The crudest calculation here does as well as the careful one. For the lattice constant $c$ of the kagome metal CoSn, a coarse PBE run gives 4.229 Å and a finer one 4.228 Å, against a measured 4.237 Å. Adding a dispersion correction or changing to PBEsol or r2SCAN makes the result worse.

The measured cell comes from "Measurements of the quantum geometric tensor in solids" (2024, arXiv:2412.17809), a photoemission study on flux-grown crystals. The $c$ axis is the stacking direction of the cobalt layers.

| quantity, as the paper describes it | measured | unit | conditions | method | source |
| --- | --- | --- | --- | --- | --- |
| c of the hexagonal cell | 4.237 ± 0.004 | Å | – | experimental crystal structure determination (technique not stated) | this paper |

The target is a miss of 0.5 % or less on $c$, the one quantity compared. Static nuclei leave out zero-point and thermal lengthening, roughly 0.1 to 0.5 % at room temperature. The temperature of the cell measurement is not known here (the paper's 7 K and 78 K belong to photoemission), so a stricter target would mean little. The paper's own PBE calculation took the measured cell as input and offers no second value.

The climb, made with VASP 6.6.1, starts with PBE on a 5×5×5 mesh at 300 eV. Its two relaxations took little over a minute of CPU time and serve to show whether the structure is right. The miss of −0.2 % meets the target, but the settings are deliberately crude and the hit could be an accident, so this rung does not end the climb. The next should remove the doubt about mesh and cutoff.

LDA follows on a 9×9×9 mesh at 600 eV, with the tin d electrons in the valence. It is expected to bind too strongly, and it does: $c$ is 2.7 % short. The other axis, measured as $a = 5.308 \pm 0.006$ Å, comes out 2.5 % short, so the error is not peculiar to the stacking. Thermal lengthening is far too small to repair it. PBE's gradient correction should.

PBE at the same mesh and cutoff gives −0.2 % for $c$ and, with 5.297 Å, −0.2 % for $a$. The target is met and the climb stops. The relaxations took about 15 minutes of CPU time, against 23 for LDA, which went through more electronic iterations.

| quantity | level | computed | measured | computed − measured |
| --- | --- | --- | --- | --- |
| Lattice constant c (Å) | PBE, coarse k mesh, 300 eV | 4.229 | 4.237 ± 0.004 | −0.008 (−0.2 %) |
|  | LDA | 4.123 |  | −0.114 (−2.7 %) |
|  | PBE | 4.228 |  | −0.009 (−0.2 %) |

In the PBE input, `ISIF = 3` frees the cell along with the atoms. No spin polarisation is set, which fits the paper's statement that magnetic correlations are negligible. The value of $c$ is the third lattice vector under `VOLUME and BASIS-vectors`; the run stopped after one ionic step.

Input:

```
=== INCAR ===
SYSTEM = CoSn
PREC = Accurate ; ENCUT = 600
EDIFF = 1E-7 ; ISMEAR = 1
SIGMA = 0.1 ; LREAL = .FALSE.
LASPH = .TRUE. ; NELM = 80
ALGO = Normal ; ISIF = 3
LWAVE = .FALSE. ; LCHARG = .FALSE.
GGA = PE ; IBRION = 2
NSW = 90 ; EDIFFG = -0.005
KPAR = 2
=== KPOINTS ===
regular mesh
0
G
  9 9 9
  0 0 0
=== POSCAR ===
CoSn
1.0
    5.2969238124      0.0000000000     -0.0000000000
   -2.6484619062      4.5872705835      0.0000000000
    0.0000000000     -0.0000000000      4.2277518433
  Co              Sn
     3     3
Direct
     0.0000000000000000    0.5000000000000000    1.0000000000000000
     0.5000000000000000    0.5000000000000000    1.0000000000000000
     0.5000000000000000    0.0000000000000000    1.0000000000000000
     0.6666666699999979    0.3333333300000021    0.5000000000000000
     0.3333333300000021    0.6666666699999979    0.5000000000000000
     0.0000000000000000    0.0000000000000000    1.0000000000000000
=== PAW datasets ===
Co Sn_d (PBE set)
[the cell comes from an earlier relaxation]
```

Run as:

```
mpirun -np 2 vasp_std > vasp.out
```

Printed output ([...] marks what is left out):

```
--- OSZICAR ---
N       E                     dE             d eps       ncg     rms          rms(c)
[...]
DAV:  15    -0.332405979860E+02    0.65247E-06   -0.12418E-06  5627   0.878E-03    0.108E-03
DAV:  16    -0.332405978930E+02    0.93068E-07   -0.12544E-07  3735   0.395E-03
   1 F= -.33240598E+02 E0= -.33241378E+02  d E =-.332406E+02
--- OUTCAR ---
 Subroutine INISYM returns: Found 24 space group operations
 Found     60 irreducible k-points:
[...]
  in kB        0.1879977      0.1879977     -0.1686987      0.0000000     -0.0000000      0.0000000
  external PRESSURE =       0.0690989 kB  Pullay stress =       0.0000000 kB
[...]
 VOLUME and BASIS-vectors are now :
  energy-cutoff  :      600.00
  volume of cell :      102.73
      direct lattice vectors                 reciprocal lattice vectors
     5.296923812  0.000000000  0.000000000     0.188788821  0.108997276  0.000000000
    -2.648461906  4.587270583  0.000000000     0.000000000  0.217994553  0.000000000
     0.000000000  0.000000000  4.227751843     0.000000000  0.000000000  0.236532331
[...]
 POSITION                                       TOTAL-FORCE (eV/Angst)
     -1.32423      2.29364      0.00000        -0.000000      0.000000      0.000000
      1.32423      2.29364      0.00000        -0.000000      0.000000      0.000000
      2.64846      0.00000      0.00000        -0.000000      0.000000      0.000000
      2.64846      1.52909      2.11388         0.000000      0.000000      0.000000
     -0.00000      3.05818      2.11388        -0.000000     -0.000000      0.000000
      0.00000      0.00000      0.00000        -0.000000      0.000000      0.000000
[...]
  FREE ENERGIE OF THE ION-ELECTRON SYSTEM (eV)
  free  energy   TOTEN  =       -33.2405978930 eV
  energy  without entropy=      -33.2429381247  energy(sigma->0) =      -33.24137797
[...]
 reached required accuracy - stopping structural energy minimisation
[...]
```

The run used 2 min of wall time (3.9 min of CPU time) on 2 MPI ranks of Intel Xeon 6975P-C (Granite Rapids), shared host; peak memory 0.39 GiB.

The coarse run changes the mesh, the cutoff and the tin dataset together.

The input, as changes against the previous one (- removed, + added):

```diff
-INCAR: ENCUT = 600
+INCAR: ENCUT = 300
-KPOINTS: Gamma 9 9 9
+KPOINTS: Gamma 5 5 5
-POSCAR: 5.29692 0.00000 -0.00000
-POSCAR: -2.64846 4.58727 0.00000
-POSCAR: 0.00000 -0.00000 4.22775
+POSCAR: 5.28837 0.00000 -0.00000
+POSCAR: -2.64418 4.57986 0.00000
+POSCAR: 0.00000 -0.00000 4.22563
-POSCAR: 0.00000 0.50000 1.00000
-POSCAR: 0.50000 0.50000 1.00000
-POSCAR: 0.50000 0.00000 1.00000
+POSCAR: 0.00000 0.50000 0.00000
+POSCAR: 0.50000 0.50000 0.00000
+POSCAR: 0.50000 1.00000 0.00000
-POSCAR: 0.00000 0.00000 1.00000
-PAW: Co Sn_d (PBE set)
+POSCAR: 0.00000 1.00000 0.00000
+PAW: Co Sn (PBE set)
```

Run as:

```
mpirun -np 2 vasp_std > vasp.out
```

What it prints ([...] marks what is left out):

```
--- OSZICAR ---
   1 F= -.33306546E+02 E0= -.33308823E+02  d E =-.333065E+02
   2 F= -.33306577E+02 E0= -.33308878E+02  d E =-.306457E-04
--- OUTCAR ---
 Subroutine INISYM returns: Found 24 space group operations
 Found     15 irreducible k-points:
[...]
  in kB       -0.1962884     -0.1962884     -0.2027339      0.0000000     -0.0000000      0.0000000
  external PRESSURE =      -0.1984369 kB  Pullay stress =       0.0000000 kB
[...]
 VOLUME and BASIS-vectors are now :
  energy-cutoff  :      300.00
  volume of cell :      102.38
      direct lattice vectors                 reciprocal lattice vectors
     5.287492864  0.000000000  0.000000000     0.189125551  0.109191688 -0.000000000
    -2.643746432  4.579103142 -0.000000000    -0.000000000  0.218383375  0.000000000
     0.000000000  0.000000000  4.228623222    -0.000000000  0.000000000  0.236483590
[...]
 POSITION                                       TOTAL-FORCE (eV/Angst)
     -1.32187      2.28955      4.22862         0.000000      0.000000     -0.000000
      1.32187      2.28955      4.22862         0.000000      0.000000     -0.000000
      2.64375      0.00000      4.22862         0.000000      0.000000     -0.000000
      2.64375      1.52637      2.11431         0.000000      0.000000     -0.000000
     -0.00000      3.05274      2.11431        -0.000000     -0.000000      0.000000
      0.00000      0.00000      4.22862         0.000000      0.000000     -0.000000
[...]
  FREE ENERGIE OF THE ION-ELECTRON SYSTEM (eV)
  free  energy   TOTEN  =       -33.3065768344 eV
  energy  without entropy=      -33.3134790102  energy(sigma->0) =      -33.30887756
[...]
 reached required accuracy - stopping structural energy minimisation
[...]
```

Time: 14 s of wall time (27 s of CPU time) on 2 MPI ranks of Intel Xeon Platinum 8559C (Emerald Rapids), shared host; peak memory 0.15 GiB.

Its restart moved $c$ from 4.22563 to 4.22862 Å, more than the 0.001 Å that separates it from the finer run, while its $a$ is 0.009 Å shorter. The near-identical $c$ is therefore partly luck.

Is the finer result earned? Allowing for expansion leaves $c$ between about −0.1 and +0.3 %, still inside the target. Mesh and smearing are untested for this metal, however, and might shift the axes by some tenths of a per cent; a denser mesh with a narrower smearing would settle that. The measured cell matters more. The usual cell, recalled from memory, is near $a = 5.28$ and $c = 4.26$ Å. Against it PBE's static $c$ would be 0.8 % short, outside the target unless expansion makes up the difference, and its $a$ 0.3 % long. Why the two cells differ in shape remains open. The paper's $c/a$ of 0.798 equals the PBE ratio here, whereas the recalled cell gives about 0.807. The paper calls its cell experimental, but gives it only in passing among its calculation settings; should it trace back to a relaxed structure, PBE's agreement with it would prove little.

Three further functionals were run at the finer settings. The r2SCAN relaxations never left the starting cell, itself a computed or constructed database cell, where this functional found less than 0.02 GPa of pressure and stopped after one step.

| quantity | level | computed | measured | computed − measured |
| --- | --- | --- | --- | --- |
| Lattice constant c (Å) | PBE+D3(BJ) | 4.183 | 4.237 ± 0.004 | −0.054 (−1.3 %) |
|  | PBEsol | 4.166 |  | −0.071 (−1.7 %) |
|  | r2SCAN | 4.188 |  | −0.049 (−1.2 %) |

All three fall short by more than expansion can explain, and by similar fractions along $a$. D3(BJ) shortens both axes of PBE by 1.1 %, so it does not act chiefly between the layers. Such a pairwise correction neglects metallic screening, which in theory makes it too strong here; a compensating error within PBE cannot be excluded. Relaxations with AM05 and RPBE did not finish in time.

The paper's spin-orbit gap of 76 meV is not compared, because choosing the pair of computed levels would have rested on closeness. Five levels at symmetry points could not be followed between functionals and were left out.

PBE on the 9×9×9 mesh at 600 eV meets the target for this paper's cell, with $c$ 0.2 % short where LDA is 2.7 % short. The coarse run's equal score does not show that its settings suffice.

1 further measured value of the paper is in no table here: no computed quantity was matched to it for the same kind, units and conditions.
